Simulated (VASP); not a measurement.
## MgMnB4 under several levels and settings

Several runs on MgMnB4, each with its own level, job or cell. The steps: relaxation of the start cell, second relaxation, reference run, self-consistent run (PBE + D3 + U, through ASE), total energy, forces and stress (r2SCAN + D4 + U, through ASE), changed input, relaxation driven by ASE (PBE + D4 + U, atoms displaced) and equation of state by an ASE loop (PBEsol + D3(BJ) + U). The cell is invented: it takes the structure of COD entry 1000026, MgB2 (space group 191 there), with some of its atoms replaced by other elements, volume scaled by an estimate. It may not be a known or stable phase. Left out of this account: 1 further run (EFG: it ended without a result to show).

Program: VASP 6.6.1. Level of theory: PBE, spin-polarised from a ferromagnetic start (one magnetic atom a cell); plane waves and PAW (Mn_pv, Mg, B), in the first sound run; inputs show where later runs differ. Results are calculated unless marked as measured.

### 1. Set-up

Before any relaxation, the start is as follows. Symmetry: P6/mmm, No. 191, hexagonal system. The conventional cell has a = 2.990 Å, b = 2.990 Å, c = 6.830 Å, α = 90.00°, β = 90.00°, γ = 120.00°. Nearest to Mn lie 12 B at 2.43 Å. Mg has 12 B at 2.43 Å nearest. B has 3 B at 1.73 Å and 3 Mg at 2.43 Å and 3 Mn at 2.43 Å nearest. It derives from MgB2. it takes the structure of COD entry 1000026, MgB2 (space group 191 there), with some of its atoms replaced by other elements, volume scaled by an estimate. Farther neighbours are not listed.

### 2. Relaxation of the start cell

Properties are meant for the cell that this level of theory prefers, so cell and atoms are relaxed first (ISIF = 3) until forces and stress are small; EDIFFG sets the threshold. PBE, the usual starting point, adds the gradient of the density.

The input, INCAR:

```
SYSTEM = MgMnB4
PREC = Accurate
ENCUT = 420
EDIFF = 1E-06
NELM = 100
ISMEAR = -1
SIGMA = 0.05
LREAL = .FALSE.
ALGO = Normal
GGA = PE
NBANDS = 22
ISPIN = 2
MAGMOM = 4 0 0 0 0 0
LMAXMIX = 4
LORBIT = 11
LWAVE = .FALSE.
LCHARG = .FALSE.
KPAR = 2
IBRION = 2
NSW = 60
ISIF = 3
EDIFFG = -0.01
```

The input, POSCAR:

```
MgMnB4
1.0
    2.9902190000      0.0000000000      0.0000000000
   -1.4951090000      2.5896050000      0.0000000000
    0.0000000000      0.0000000000      6.8295240000
Mn Mg B
1 1 4
Direct
    0.0000000000      0.0000000000      0.5000000000
    0.0000000000      0.0000000000      0.0000000000
    0.3333333300      0.6666666700      0.7500000000
    0.3333333300      0.6666666700      0.2500000000
    0.6666666700      0.3333333300      0.7500000000
    0.6666666700      0.3333333300      0.2500000000
```

The input, KPOINTS:

```
Automatic mesh
0
Gamma
9 9 4
0 0 0
```

Potentials, in the order of the species: Mn_pv, Mg and B (PBE family, release 64).

On the command line:

```console
mpirun -np 2 vasp_std
```

Output:

```text
[banner, memory and clock lines left out]
running    2 mpi-ranks, on    1 nodes
 distrk:  each k-point on    1 cores,    2 groups
 distr:  one band on    1 cores,    1 groups

 POSCAR found type information on POSCAR MnMgB
 POSCAR found :  3 types and       6 ions
 LDA part: xc-table for (Slater+PW92), standard interpolation
 POSCAR, INCAR and KPOINTS ok, starting setup
 FFT: planning ... GRIDC
 FFT: planning ... GRID_SOFT
 FFT: planning ... GRID
 WAVECAR not read
 entering main loop
       N       E                     dE             d eps       ncg     rms          rms(c)
DAV:   1     0.151974566567E+03    0.15197E+03   -0.12532E+04  3264   0.105E+03
DAV:   2    -0.393058526350E+02   -0.19128E+03   -0.18196E+03  3478   0.296E+02
DAV:   3    -0.481963551397E+02   -0.88905E+01   -0.87113E+01  3962   0.669E+01
DAV:   4    -0.483300611749E+02   -0.13371E+00   -0.13337E+00  3904   0.801E+00
DAV:   5    -0.483324428680E+02   -0.23817E-02   -0.23805E-02  3996   0.975E-01    0.292E+01
DAV:   6    -0.747334999481E+02   -0.26401E+02   -0.27995E+02  3476   0.110E+02    0.738E+01
DAV:   7    -0.378486053813E+02    0.36885E+02   -0.76707E+01  3550   0.103E+02    0.132E+01
DAV:   8    -0.380954517696E+02   -0.24685E+00   -0.88113E+00  3698   0.210E+01    0.608E+00
DAV:   9    -0.381476189818E+02   -0.52167E-01   -0.87203E-01  3684   0.702E+00    0.395E+00
DAV:  10    -0.381684323900E+02   -0.20813E-01   -0.81327E-01  3738   0.599E+00    0.209E+00
DAV:  11    -0.381925820774E+02   -0.24150E-01   -0.13921E-01  3756   0.322E+00    0.114E+00
DAV:  12    -0.381928464787E+02   -0.26440E-03   -0.98714E-03  3782   0.706E-01    0.582E-01
DAV:  13    -0.381921684555E+02    0.67802E-03   -0.39273E-03  4022   0.440E-01    0.308E-01
DAV:  14    -0.381922988137E+02   -0.13036E-03   -0.44689E-04  3710   0.159E-01    0.166E-01
DAV:  15    -0.381923103348E+02   -0.11521E-04   -0.22497E-04  3770   0.121E-01    0.896E-02
DAV:  16    -0.381923089471E+02    0.13877E-05   -0.17222E-05  3792   0.347E-02    0.598E-02
DAV:  17    -0.381922993643E+02    0.95828E-05   -0.26302E-05  4000   0.364E-02    0.325E-02
DAV:  18    -0.381922993767E+02   -0.12418E-07   -0.18457E-06  2572   0.965E-03
   1 F= -.38192299E+02 E0= -.38184051E+02  d E =-.381923E+02  mag=     2.8003
 curvature:   0.00 expect dE= 0.000E+00 dE for cont linesearch  0.000E+00
 trial: gam= 0.00000 g(F)=  0.169E+00 g(S)=  0.820E-01 ort = 0.000E+00 (trialstep = 0.100E+01)
 search vector abs. value=  0.251E+00
 bond charge predicted
       N       E                     dE             d eps       ncg     rms          rms(c)
DAV:   1    -0.385006080519E+02   -0.30831E+00   -0.10344E+01  3240   0.220E+01    0.331E+00
DAV:   2    -0.384913959166E+02    0.92121E-02   -0.89546E-01  3846   0.841E+00    0.327E+00
DAV:   3    -0.384167705306E+02    0.74625E-01   -0.64674E-01  3812   0.739E+00    0.157E+00
DAV:   4    -0.383911027261E+02    0.25668E-01   -0.94805E-02  3634   0.264E+00    0.377E-01
DAV:   5    -0.383911258501E+02   -0.23124E-04   -0.49557E-03  3614   0.524E-01    0.236E-01
DAV:   6    -0.383912273461E+02   -0.10150E-03   -0.43734E-04  3650   0.159E-01    0.127E-01
DAV:   7    -0.383912543232E+02   -0.26977E-04   -0.28281E-04  3608   0.108E-01    0.521E-02
DAV:   8    -0.383912575953E+02   -0.32721E-05   -0.39532E-05  3740   0.604E-02    0.160E-02
DAV:   9    -0.383912619442E+02   -0.43489E-05   -0.23596E-06  3380   0.118E-02    0.497E-03
DAV:  10    -0.383912605563E+02    0.13880E-05   -0.46769E-07  1962   0.605E-03    0.167E-03
DAV:  11    -0.383912612886E+02   -0.73229E-06   -0.70025E-08  1884   0.215E-03
   2 F= -.38391261E+02 E0= -.38381575E+02  d E =-.198962E+00  mag=     2.7010
[...]
3 F= -.38458152E+02 E0= -.38452032E+02  d E =-.265852E+00  mag=     2.5170
[...]
4 F= -.38490406E+02 E0= -.38483969E+02  d E =-.298106E+00  mag=     2.5514
[...]
5 F= -.38556942E+02 E0= -.38549663E+02  d E =-.665360E-01  mag=     2.4124
[...]
6 F= -.38556951E+02 E0= -.38549681E+02  d E =-.665451E-01  mag=     2.4140
[...]
7 F= -.38573002E+02 E0= -.38566104E+02  d E =-.160509E-01  mag=     2.4263
 trial-energy change:   -0.016051  1 .order   -0.016278   -0.042824    0.010268
 step:   0.9899(harm=  0.9949)  dis= 0.01435  next Energy=   -38.574017 (dE=-0.171E-01)
 bond charge predicted
       N       E                     dE             d eps       ncg     rms          rms(c)
DAV:   1    -0.385930113150E+02   -0.20010E-01   -0.23066E-01  3258   0.506E+00    0.139E+00
DAV:   2    -0.386683272334E+02   -0.75316E-01   -0.78566E-01  3680   0.825E+00    0.323E+00
DAV:   3    -0.385739273309E+02    0.94400E-01   -0.40101E-01  3686   0.611E+00    0.206E-01
DAV:   4    -0.385741389838E+02   -0.21165E-03   -0.44789E-03  3414   0.363E-01    0.135E-01
DAV:   5    -0.385739738569E+02    0.16513E-03   -0.54816E-04  3746   0.237E-01    0.356E-02
DAV:   6    -0.385739654097E+02    0.84472E-05   -0.35963E-05  3468   0.429E-02    0.157E-02
DAV:   7    -0.385739623888E+02    0.30208E-05   -0.36501E-06  3702   0.148E-02    0.544E-03
DAV:   8    -0.385739613456E+02    0.10432E-05   -0.63683E-07  1686   0.648E-03    0.246E-03
DAV:   9    -0.385739613679E+02   -0.22247E-07   -0.70175E-08  1584   0.216E-03
   8 F= -.38573961E+02 E0= -.38567017E+02  d E =-.170106E-01  mag=     2.4250
 curvature:  -0.68 expect dE=-0.463E-05 dE for cont linesearch -0.240E-06
 trial: gam=-0.00212 g(F)=  0.470E-06 g(S)=  0.635E-05 ort = 0.129E-03 (trialstep = 0.118E+01)
 search vector abs. value=  0.649E-05
 reached required accuracy - stopping structural energy minimisation
```

It took 1.7 min on 2 MPI ranks of Intel Xeon Platinum 8488C (Sapphire Rapids), shared host; peak memory 0.38 GiB.

The logs omit lines about the potential files and the build; timing stands in the text.

From OUTCAR (step 2):

```text
ion  position               nearest neighbor table
   1  0.000  0.000  0.500-   3 2.43   4 2.43   5 2.43   6 2.43   5 2.43   6 2.43   3 2.43   4 2.43
                             5 2.43   6 2.43   3 2.43   4 2.43   2 3.41   2 3.41
   2  0.000  0.000  0.000-   3 2.43   4 2.43   5 2.43   6 2.43   5 2.43   6 2.43   3 2.43   4 2.43
                             5 2.43   6 2.43   3 2.43   4 2.43   1 3.41   1 3.41
   3  0.333  0.667  0.750-   5 1.73   5 1.73   5 1.73   2 2.43   1 2.43   1 2.43   2 2.43   2 2.43
                             1 2.43
   4  0.333  0.667  0.250-   6 1.73   6 1.73   6 1.73   2 2.43   1 2.43   1 2.43   2 2.43   2 2.43
                             1 2.43
   5  0.667  0.333  0.750-   3 1.73   3 1.73   3 1.73   1 2.43   2 2.43   1 2.43   2 2.43   1 2.43
                             2 2.43
   6  0.667  0.333  0.250-   4 1.73   4 1.73   4 1.73   1 2.43   2 2.43   1 2.43   2 2.43   1 2.43
                             2 2.43

  LATTYP: Found a hexagonal cell.
 ALAT       =     2.9902190000
 C/A-ratio  =     2.2839544528

 Subroutine GETGRP returns: Found 24 space group operations
 (whereof 24 operations were pure point group operations)

The static configuration has the point symmetry D_6h.

 Found     36 irreducible k-points:

   k-points           NKPTS =     36   k-points in BZ     NKDIM =     36   number of bands    NBANDS=     22

   dimension x,y,z NGX =    20 NGY =   20 NGZ =   48
   dimension x,y,z NGXF=    40 NGYF=   40 NGZF=   96

   ENCUT  =  420.0 eV  30.87 Ry    5.56 a.u.   5.00  5.00 11.41*2*pi/ulx,y,z

   NELECT =      27.0000    total number of electrons

 k-points in reciprocal lattice and weights: Automatic mesh
   0.00000000  0.00000000  0.00000000       0.003
   0.11111111  0.00000000  0.00000000       0.019
   0.22222222 -0.00000000  0.00000000       0.019
   0.33333333 -0.00000000  0.00000000       0.019
   0.44444444 -0.00000000  0.00000000       0.019
   0.11111111  0.11111111  0.00000000       0.019
   0.22222222  0.11111111  0.00000000       0.037
   0.33333333  0.11111111  0.00000000       0.037
   0.44444444  0.11111111  0.00000000       0.019
[...]
0.33333333  0.22222222  0.50000000       0.037
   0.33333333  0.33333333  0.50000000       0.006

 average (electrostatic) potential at core
       1 -67.5179       2 -34.0800       3 -24.6306       4 -24.6306       5 -24.6306
       6 -24.6306

 E-fermi :   7.5881

 spin component 1
 k-point     1 :       0.0000    0.0000    0.0000
  band No.  band energies     occupation
    ...
     10       4.5517      1.00000
     11       5.3218      1.00000
     12       5.3218      1.00000
     13       7.4716      0.91130
     14       7.4716      0.91130
     15       8.5542      0.00000
     16       8.5542      0.00000
     17      10.8163      0.00000
     18      13.3270      0.00000
     19      13.3270      0.00000
    ...

 k-point     2 :       0.1111    0.0000    0.0000
  band No.  band energies     occupation
    ...
      9       4.1976      1.00000
     10       4.6101      1.00000
     11       4.8983      1.00000
     12       5.3478      1.00000
     13       7.4065      0.97422
     14       7.6572      0.20093
     15       7.6692      0.16496
     16       7.9673      0.00051
     17      10.9591      0.00000
     18      13.4934      0.00000
    ...

 k-point     3 :       0.2222   -0.0000    0.0000
  band No.  band energies     occupation
    ...
     10       4.3426      1.00000
     11       4.6340      1.00000
     12       5.0589      1.00000
     13       6.3588      1.00000
     14       7.0490      0.99998
     15       7.8786      0.00299
     16       7.8830      0.00274
     17      11.3458      0.00000
     18      12.1855      0.00000
     19      13.6381      0.00000
    ...

 k-point     4 :       0.3333   -0.0000    0.0000
  band No.  band energies     occupation
    ...
     10       4.2323      1.00000
     11       4.4055      1.00000
     12       4.8886      1.00000
     13       5.9357      1.00000
     14       6.5006      1.00000
     15       7.9793      0.00040
     16       8.8971      0.00000
     17       9.8318      0.00000
     18      12.1779      0.00000
     19      13.1017      0.00000
    ...

 k-point     5 :       0.4444   -0.0000    0.0000
  band No.  band energies     occupation
    ...
     10       3.6486      1.00000
     11       4.3537      1.00000
     12       4.8754      1.00000
     13       5.9295      1.00000
     14       6.3576      1.00000
     15       8.0023      0.00025
     16       8.1797      0.00001
     17      10.1601      0.00000
     18      11.6146      0.00000
     19      12.9780      0.00000
    ...

 k-point     6 :       0.1111    0.1111    0.0000
  band No.  band energies     occupation
    ...
     11       4.7627      1.00000
     12       5.4470      1.00000
     13       6.7047      1.00000
     14       7.1380      0.99988
     15       7.1900      0.99965
     16       8.1332      0.00002
     17      11.2471      0.00000
     18      12.9372      0.00000
     19      14.2199      0.00000
     20      14.8519      0.00000
    ...

  Total       -0.0130109     -0.0130109      0.0212426     -0.0000000      0.0000000     -0.0000000
  in kB       -0.4026694     -0.4026692      0.6574282     -0.0000001      0.0000000     -0.0000000
  external PRESSURE =      -0.0493035 kB  Pullay stress =       0.0000000 kB

  energy-cutoff  :      420.00
  volume of cell :       51.77
      direct lattice vectors                 reciprocal lattice vectors
     3.006884705  0.000000003  0.000000000     0.332570117  0.192009429 -0.000000000
    -1.503441847  2.604037913 -0.000000000    -0.000000000  0.384018986 -0.000000000
     0.000000000  0.000000000  6.611582144    -0.000000000 -0.000000000  0.151249728

 POSITION                                       TOTAL-FORCE (eV/Angst)
 -----------------------------------------------------------------------------------
      0.00000      0.00000      3.30579         0.000000     -0.000000      0.000000
      0.00000      0.00000      0.00000         0.000000     -0.000000      0.000000
      0.00000      1.73603      4.80422         0.000000     -0.000000      0.001561
      0.00000      1.73603      1.80736        -0.000000     -0.000000     -0.001561
      1.50344      0.86801      4.80422         0.000000      0.000000      0.001561
      1.50344      0.86801      1.80736        -0.000000     -0.000000     -0.001561
 -----------------------------------------------------------------------------------
    total drift:                                0.000000      0.000000      0.000000

  FREE ENERGIE OF THE ION-ELECTRON SYSTEM (eV)
  ---------------------------------------------------
  free  energy   TOTEN  =       -38.5739613679 eV

  energy  without entropy=      -38.5600718507  energy(sigma->0) =      -38.56701661

 reached required accuracy - stopping structural energy minimisation

 total charge
# of ion       s       p       d       tot
------------------------------------------
    1        0.282   6.342   5.179  11.803
    2        0.151   0.176   0.064   0.390
    3        0.692   1.293   0.000   1.984
    4        0.692   1.293   0.000   1.984
    5        0.692   1.293   0.000   1.984
    6        0.692   1.293   0.000   1.984
--------------------------------------------------
tot          3.201  11.688   5.243  20.131

 magnetization (x)
# of ion       s       p       d       tot
------------------------------------------
    1        0.012   0.017   2.342   2.371
    2        0.001  -0.003   0.001  -0.001
    3        0.005  -0.002   0.000   0.004
    4        0.005  -0.002   0.000   0.004
    5        0.005  -0.002   0.000   0.004
    6        0.005  -0.002   0.000   0.004
--------------------------------------------------
tot          0.034   0.007   2.343   2.384

[... 6 further parts left out ...]
```

CONTCAR:

```
MgMnB4
   1.00000000000000
     3.0068847048290763    0.0000000027375963    0.0000000000000000
    -1.5034418472570075    2.6040379130969837   -0.0000000000000000
     0.0000000000000000    0.0000000000000000    6.6115821437375484
  Mn              Mg              B
     1     1     4
Direct
     0.0000000000000000    0.0000000000000000    0.5000000000000000
     0.0000000000000000    0.0000000000000000    0.0000000000000000
     0.3333333300000021    0.6666666699999979    0.7266369335811043
     0.3333333300000021    0.6666666699999979    0.2733630664188958
     0.6666666699999979    0.3333333300000021    0.7266369335811043
     0.6666666699999979    0.3333333300000021    0.2733630664188958
```

The cell holds one magnetic atom, so no antiferromagnetic order fits into it. LASPH is off, so gradient terms of the non-spherical density inside the spheres are left out; for open d or f shells this can shift gaps and moments. The run keeps the 24 symmetry operations of its start, so it cannot find a distortion of lower symmetry.

The steps of the relaxation:

| step | energy less that of the first step (eV) | largest force (eV/Å) | pressure (GPa) | volume (Å³) |
| --- | --- | --- | --- | --- |
| 1 | 0.0000 | 0.9364 | -1.14 | 52.88 |
| 2 | -0.1990 | 0.7230 | -1.83 | 52.39 |
| 3 | -0.2659 | 0.1368 | -0.85 | 51.33 |
| 4 | -0.2981 | 0.4331 | -1.82 | 51.76 |
| 5 | -0.3646 | 0.0726 | 3.62 | 50.66 |
| 6 | -0.3647 | 0.0762 | 3.54 | 50.67 |
| 7 | -0.3807 | 0.0184 | -0.87 | 52.04 |
| 8 | -0.3817 | 0.0016 | 0.00 | 51.77 |

| conventional cell, symmetrised | before | after | change |
| --- | --- | --- | --- |
| a (Å) | 2.990 | 3.007 | +0.6 % |
| b (Å) | 2.990 | 3.007 | +0.6 % |
| c (Å) | 6.830 | 6.612 | -3.2 % |
| volume (Å³/atom) | 8.81 | 8.63 | -2.1 % |

The atoms that moved most (Å, as changes of fractional coordinates times the final cell):

| atom | dx | dy | dz | length |
| --- | --- | --- | --- | --- |
| B3 | 0.000 | 0.000 | -0.154 | 0.154 |
| B5 | 0.000 | 0.000 | -0.154 | 0.154 |
| B6 | 0.000 | 0.000 | 0.154 | 0.154 |
| B4 | 0.000 | 0.000 | 0.154 | 0.154 |

Final coordinates:

```xyz
6
Lattice="3.0069 0.0000 0.0000 -1.5034 2.6040 0.0000 0.0000 0.0000 6.6116" Properties=species:S:1:pos:R:3 pbc="T T T"
Mn    0.0000    0.0000    3.3058
Mg    0.0000    0.0000    0.0000
B     0.0000    1.7360    4.8042
B     0.0000    1.7360    1.8074
B     1.5034    0.8680    4.8042
B     1.5034    0.8680    1.8074
```

This step gave:

| Property | Result |
| --- | --- |
| electrons | 27 |
| bands | 22 |
| irreducible k-points | 36 |
| symmetry operations | 24 |
| free energy (TOTEN) | -38.57 eV |
| energy at zero smearing | -38.57 eV |
| Fermi energy | 7.588 eV |
| pressure | -0.004930 GPa |
| moment of the cell, from the last line of the log | 2.425 μB |
| metallic | yes |
| SCF cycles over all ionic steps | 83 |

Spin moment in the PAW sphere by atom:

| atom | spin moment in the PAW sphere (μB) |
| --- | --- |
| Mn1 | 2.37 |
| Mg2 | 0.00 |
| B3 | 0.00 |
| B4 | 0.00 |
| B5 | 0.00 |
| B6 | 0.00 |

It ends with a largest force of 0.002 eV/Å and a pressure of 0.00 GPa.

(Continued in part 2 of 5.)

[Lines on the potential files, build, host, timing and source positions are cut from VASP's logs without a mark.]

[Logs are printed without paths, hosts, clocks, repeated set-up lines and the standing remarks that a program may print on its own settings, such as how far it seeks lower states.]

[Hosts, paths, dates, database ids (printed as entryN), source tags and the programs' standing remarks are cut or masked in the printed files.]

[A measured line is paired with the nearest computed mode of its activity, which favours agreement.]

[In band tables of VASP the shares of atoms and orbitals are scaled to a sum of 1 inside the atoms' spheres.]
